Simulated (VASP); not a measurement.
# Se (P3_121) in VASP: single point with PBEsol

Aim: the single point of Se with PBEsol.

All numbers are computed with VASP 6.6.1; they aren't measurements. Logs are shortened: lines on timing, memory, paths and dates and some standing lists are left out, and cuts for length are marked.

## 1. The cell of the first run

It takes space group P3_121 (No. 152, trigonal). Conventional cell: a = 4.366 Å, b = 4.366 Å, c = 4.954 Å, α = 90.00°, β = 90.00°, γ = 120.00°. Within 3.1 Å of Se (site symmetry 2) lie 2 Se at 2.37 Å.

## 2. Single point, PBEsol

INCAR reads:

```
ALGO = Normal
EDIFF = 1E-7
ENCUT = 520
GGA = PS
ISIF = 2
ISMEAR = 0
LASPH = T
LCHARG = T
LELF = T
LREAL = F
LUSENCCL = F
LVHAR = T
LWAVE = F
NBANDS = 16
NELM = 80
PREC = Accurate
SIGMA = 0.01
```

KPOINTS reads:

```
k-points
0
Gamma
  6 6 4
```

POSCAR reads:

```
Se
1.0
    4.3662000000      0.0000000000      0.0000000000
   -2.1831000000      3.7812401180      0.0000000000
    0.0000000000      0.0000000000      4.9536000000
Se
3
Direct
    0.2254000000      0.0000000000      0.3333333333
    0.0000000000      0.2254000000      0.6666666667
    0.7746000000      0.7746000000      0.0000000000
```

Potentials or basis: VASP PAW PBE potentials, release 64 (Se).

The run is started by

```sh
> cat potpaw_PBE.64/Se/POTCAR > POTCAR
> mpirun -np 1 vasp_std > vasp.out
```

OUTCAR:

```text
EDIFF = 1E-7
   ENCUT = 520
   GGA = PS
   ISIF = 2
   ISMEAR = 0
   LASPH = T
   LREAL = F
   NELM = 80
   PREC = Accurate

 ion  position               nearest neighbor table
   1  0.225  0.000  0.333-   3 2.37   2 2.37
   2  0.000  0.225  0.667-   3 2.37   1 2.37
   3  0.775  0.775  0.000-   2 2.37   1 2.37

  LATTYP: Found a hexagonal cell.
 ALAT       =     4.3662000000
 C/A-ratio  =     1.1345334616

  Lattice vectors:

 A1 = (   4.3662000000,   0.0000000000,   0.0000000000)
 A2 = (  -2.1831000000,   3.7812401180,   0.0000000000)
 A3 = (   0.0000000000,   0.0000000000,   4.9536000000)

Analysis of symmetry for initial positions (statically):
=====================================================================
 Subroutine PRICEL returns:
 Original cell was already a primitive cell.

 Routine SETGRP: Setting up the symmetry group for a
 hexagonal supercell.

 Subroutine GETGRP returns: Found  6 space group operations
 (whereof  2 operations were pure point group operations)
 out of a pool of 24 trial point group operations.

The static configuration has the point symmetry C_2 .
 The point group associated with its full space group is D_3 .

Analysis of symmetry for dynamics (positions and initial velocities):
=====================================================================
 Subroutine PRICEL returns:
 Original cell was already a primitive cell.

 Routine SETGRP: Setting up the symmetry group for a
 hexagonal supercell.

 Subroutine GETGRP returns: Found  6 space group operations
 (whereof  2 operations were pure point group operations)
 out of a pool of 24 trial point group operations.

The dynamic configuration has the point symmetry C_2 .
 The point group associated with its full space group is D_3 .

 Subroutine INISYM returns: Found  6 space group operations
 (whereof  2 operations are pure point group operations),
 and found     1 'primitive' translations

----------------------------------------------------------------------------------------

                                     Primitive cell

  volume of cell :      81.7822

  direct lattice vectors                    reciprocal lattice vectors
     4.366200000  0.000000000  0.000000000     0.229032110  0.132231751 -0.000000000
    -2.183100000  3.781240118  0.000000000     0.000000000  0.264463501  0.000000000
     0.000000000  0.000000000  4.953600000     0.000000000 -0.000000000  0.201873385

  length of vectors
     4.366200000  4.366200000  4.953600000     0.264463501  0.264463501  0.201873385

  position of ions in fractional coordinates (direct lattice)
     0.225400000  0.000000000  0.333333333
     0.000000000  0.225400000  0.666666667
     0.774600000  0.774600000  0.000000000

  ion indices of the primitive-cell ions
   primitive index   ion index
                 1           1
                 2           2
                 3           3

----------------------------------------------------------------------------------------

 KPOINTS: k-points

Automatic generation of k-mesh.
 Grid dimensions read from file:
 generate k-points for:    6    6    4

 Generating k-lattice:

  Cartesian coordinates                     Fractional coordinates (reciprocal lattice)
     0.038172018  0.022038625 -0.000000000     0.166666667 -0.000000000  0.000000000
     0.000000000  0.044077250  0.000000000     0.000000000  0.166666667  0.000000000
     0.000000000 -0.000000000  0.050468346     0.000000000  0.000000000  0.250000000

  Length of vectors
     0.044077250  0.044077250  0.050468346

  Shift w.r.t. Gamma in fractional coordinates (k-lattice)
     0.000000000  0.000000000  0.000000000

 Subroutine IBZKPT returns following result:
 ===========================================

 Found     24 irreducible k-points:

 Following reciprocal coordinates:
            Coordinates               Weight
  0.000000  0.000000  0.000000      1.000000
  0.166667  0.000000  0.000000      6.000000
  0.333333  0.000000  0.000000      6.000000
  0.500000  0.000000  0.000000      3.000000
  0.166667  0.166667  0.000000      6.000000
  0.333333  0.166667  0.000000     12.000000
[... 16 lines left out ...]
  0.333333  0.166667  0.500000     12.000000
  0.333333  0.333333  0.500000      2.000000
   k-points           NKPTS =     24   k-points in BZ     NKDIM =     24   number of bands    NBANDS=     16
   number of dos      NEDOS =    301   number of ions     NIONS =      3
   total plane-waves  NPLWV =  40960
   dimension x,y,z NGX =    32 NGY =   32 NGZ =   40
   dimension x,y,z NGXF=    64 NGYF=   64 NGZF=   80
   ions per type =               3
   NGX,Y,Z   is equivalent  to a cutoff of  12.18, 12.18, 13.42 a.u.
   NGXF,Y,Z  is equivalent  to a cutoff of  24.37, 24.37, 26.85 a.u.
 SYSTEM =  unknown system
   PREC   = accura    normal or accurate (medium, high low for compatibility)
   ISTART =      0    job   : 0-new  1-cont  2-samecut
   ICHARG =      2    charge: 1-file 2-atom 10-const
   ISPIN  =      1    spin polarized calculation?
   LNONCOLLINEAR =      F non collinear calculations
   LSORBIT =      F    spin-orbit coupling
   LASPH  =      T    aspherical Exc in radial PAW
   ENCUT  =  520.0 eV  38.22 Ry    6.18 a.u.   8.12  8.12  9.21*2*pi/ulx,y,z
   NELM   =     80;   NELMIN=  2; NELMDL= -5     # of ELM steps
   EDIFF  = 0.1E-06   stopping-criterion for ELM
   LREAL  =      F    real-space projection
   EDIFFG = 0.1E-05   stopping-criterion for IOM
   NSW    =      0    number of steps for IOM
   IBRION =     -1    ionic relax: 0-MD 1-quasi-New 2-CG
   NFREE  =      0    steps in history (QN), initial steepest desc. (CG)
   ISIF   =      2    stress and relaxation
   ISYM   =      2    0-nonsym 1-usesym 2-fastsym
   POTIM  = 0.5000    time-step for ionic-motion
   TEBEG  =    0.0;   TEEND  =   0.0 temperature during run
   PSTRESS=    0.0 pullay stress
   NELECT =      18.0000    total number of electrons
   NUPDOWN=      -1.0000    fix difference up-down
   EMIN   =  10.00;   EMAX   =-10.00  energy-range for DOS
   EFERMI =   0.00;   METHOD = LEGACY
   ISMEAR =     0;   SIGMA  =   0.01  broadening in eV -4-tet -1-fermi 0-gaus
   EFERMI_NEDOS =   21; number of points for ismear=-14 and -15
   IALGO  =     38    algorithm
   IMIX   =      4    mixing-type and parameters
     AMIX     =   0.40;   BMIX     =  1.00
     AMIX_MAG =   1.60;   BMIX_MAG =  1.00
  volume/ion in A,a.u.               =      27.26       183.96
  Fermi-wavevector in a.u.,A,eV,Ry     =   0.988430  1.867862 13.292817  0.976995
  Thomas-Fermi vector in A             =   2.119956
   LORBIT       =      0    0 simple, 1 ext, 2 COOP (PROOUT), +10 PAW based schemes
   GGA     = PS    functional components
   LHFCALC =     F    Hartree Fock is set to
   AEXX    =    0.0000 exact exchange contribution
   IVDW    =     0    specifies the selected vdW correction
   LEPSILON=     F    determine dielectric tensor
   LRPA    =     F    only Hartree local field effects (RPA)
 non-spin polarized calculation
 Gauss-broadening in eV      SIGMA  =   0.01
  energy-cutoff  :      520.00
  volume of cell :       81.78
 maximum number of plane-waves:      2216
   NGX = 17   NGY = 17   NGZ = 19

 number of electron      18.0000001 magnetization

 Free energy of the ion-electron system (eV)
  ---------------------------------------------------
  ext. energy  EPLUGINS =         0.00000000
  ---------------------------------------------------
  free energy    TOTEN  =       -11.48424053 eV

  energy without entropy =      -11.48424053  energy(sigma->0) =      -11.48424053

 E-fermi :   2.6621     XC(G=0):  -9.0363

 val. band max:        2.5797208309   @ k =   0.5000   0.0000   0.5000
 cond. band min:       3.5379646509   @ k =   0.3333   0.3333   0.5000
 fundamental gap:      0.9582438201
 Fermi energy:         2.6620757907

 k-point     1 :       0.0000    0.0000    0.0000
  band No.  band energies     occupation
      1     -13.3045      2.00000
      2      -9.1704      2.00000
      3      -9.1704      2.00000
      4      -1.2818      2.00000
      5      -1.2818      2.00000
      6      -1.2187      2.00000
[... 8 lines left out ...]
     15       8.9105      0.00000
     16      10.8729      0.00000

 k-point     2 :       0.1667    0.0000    0.0000
  band No.  band energies     occupation
      1     -13.1986      2.00000
      2      -9.2682      2.00000
      3      -9.1599      2.00000
      4      -1.9909      2.00000
      5      -1.6015      2.00000
      6      -1.0228      2.00000
[... 8 lines left out ...]
     15       9.7605      0.00000
     16      10.8638      0.00000

 k-point     3 :       0.3333    0.0000    0.0000
  band No.  band energies     occupation
      1     -12.9584      2.00000
      2      -9.5163      2.00000
      3      -9.1381      2.00000
      4      -2.5104      2.00000
      5      -2.0034      2.00000
      6      -1.0563      2.00000
[... 8 lines left out ...]
     15      10.9988      0.00000
     16      11.9620      0.00000

 k-point     4 :       0.5000    0.0000    0.0000
  band No.  band energies     occupation
      1     -12.8189      2.00000
      2      -9.6714      2.00000
      3      -9.1267      2.00000
      4      -2.6200      2.00000
      5      -2.1723      2.00000
      6      -0.9036      2.00000
[... 8 lines left out ...]
     15      12.1745      0.00000
     16      12.2166      0.00000
[... 324 lines left out ...]
 k-point    22 :       0.1667    0.1667    0.5000
  band No.  band energies     occupation
      1     -11.9569      2.00000
      2     -11.8947      2.00000
      3      -7.5763      2.00000
      4      -2.8746      2.00000
      5      -1.6922      2.00000
      6      -1.5905      2.00000
[... 8 lines left out ...]
     15      10.6506      0.00000
     16      10.9716      0.00000

 k-point    23 :       0.3333    0.1667    0.5000
  band No.  band energies     occupation
      1     -11.8255      2.00000
      2     -11.7280      2.00000
      3      -7.9618      2.00000
      4      -3.2388      2.00000
      5      -2.1427      2.00000
      6      -2.0220      2.00000
[... 8 lines left out ...]
     15      10.8640      0.00000
     16      11.7054      0.00000

 k-point    24 :       0.3333    0.3333    0.5000
  band No.  band energies     occupation
      1     -11.7255      2.00000
      2     -11.7255      2.00000
      3      -8.0686      2.00000
      4      -3.2112      2.00000
      5      -2.4245      2.00000
      6      -2.4245      2.00000
[... 8 lines left out ...]
     15      11.0470      0.00000
     16      11.0470      0.00000

------------------------ aborting loop because EDIFF is reached ----------------------------------------

  FORCE on cell =-STRESS in cart. coord.  units (eV):
  Direction    XX          YY          ZZ          XY          YZ          ZX
  --------------------------------------------------------------------------------------
  -------------------------------------------------------------------------------------
  Total       -0.0791588     -0.0791588      0.7218264      0.0000000     -0.0000000     -0.0000000
  in kB       -1.5507823     -1.5507823     14.1411440      0.0000000     -0.0000000     -0.0000000
  external PRESSURE =       3.6798598 kB  Pullay stress =       0.0000000 kB

 VOLUME and BASIS-vectors are now :
 -----------------------------------------------------------------------------
  energy-cutoff  :      520.00
  volume of cell :       81.78
      direct lattice vectors                 reciprocal lattice vectors
     4.366200000  0.000000000  0.000000000     0.229032110  0.132231751 -0.000000000
    -2.183100000  3.781240118  0.000000000     0.000000000  0.264463501  0.000000000
     0.000000000  0.000000000  4.953600000     0.000000000 -0.000000000  0.201873385

 POSITION                                       TOTAL-FORCE (eV/Angst)
 -----------------------------------------------------------------------------------
      0.98414      0.00000      1.65120         0.333641      0.000000      0.000000
     -0.49207      0.85229      3.30240        -0.166820      0.288941     -0.000000
      1.69103      2.92895      0.00000        -0.166820     -0.288941      0.000000
 -----------------------------------------------------------------------------------
    total drift:                                0.000000      0.000000      0.000000

  FREE ENERGIE OF THE ION-ELECTRON SYSTEM (eV)
  ---------------------------------------------------
  free  energy   TOTEN  =       -11.4842405309 eV

  energy  without entropy=      -11.4842405309  energy(sigma->0) =      -11.48424053
```

Run time: 42 s. Hardware: 1 × NVIDIA H100 80GB with 1 thread of AMD EPYC 7R13 (Zen 3), shared host; peak memory 1.3 GiB.

What came out:

* Free energy: -11.4842 eV
* Pressure: 0.4 GPa
* Largest force: 0.334 eV/Å
* Band gap on the k mesh: 0.96 eV, indirect (least direct gap 1.18 eV)

Forces on the atoms (eV/Å):
```
Se   0.334  0.000  0.000
Se  -0.167  0.289  0.000
Se  -0.167 -0.289  0.000
```

Caveat: the PAW data sets were made with another functional, which shifts forces and pressure a little.
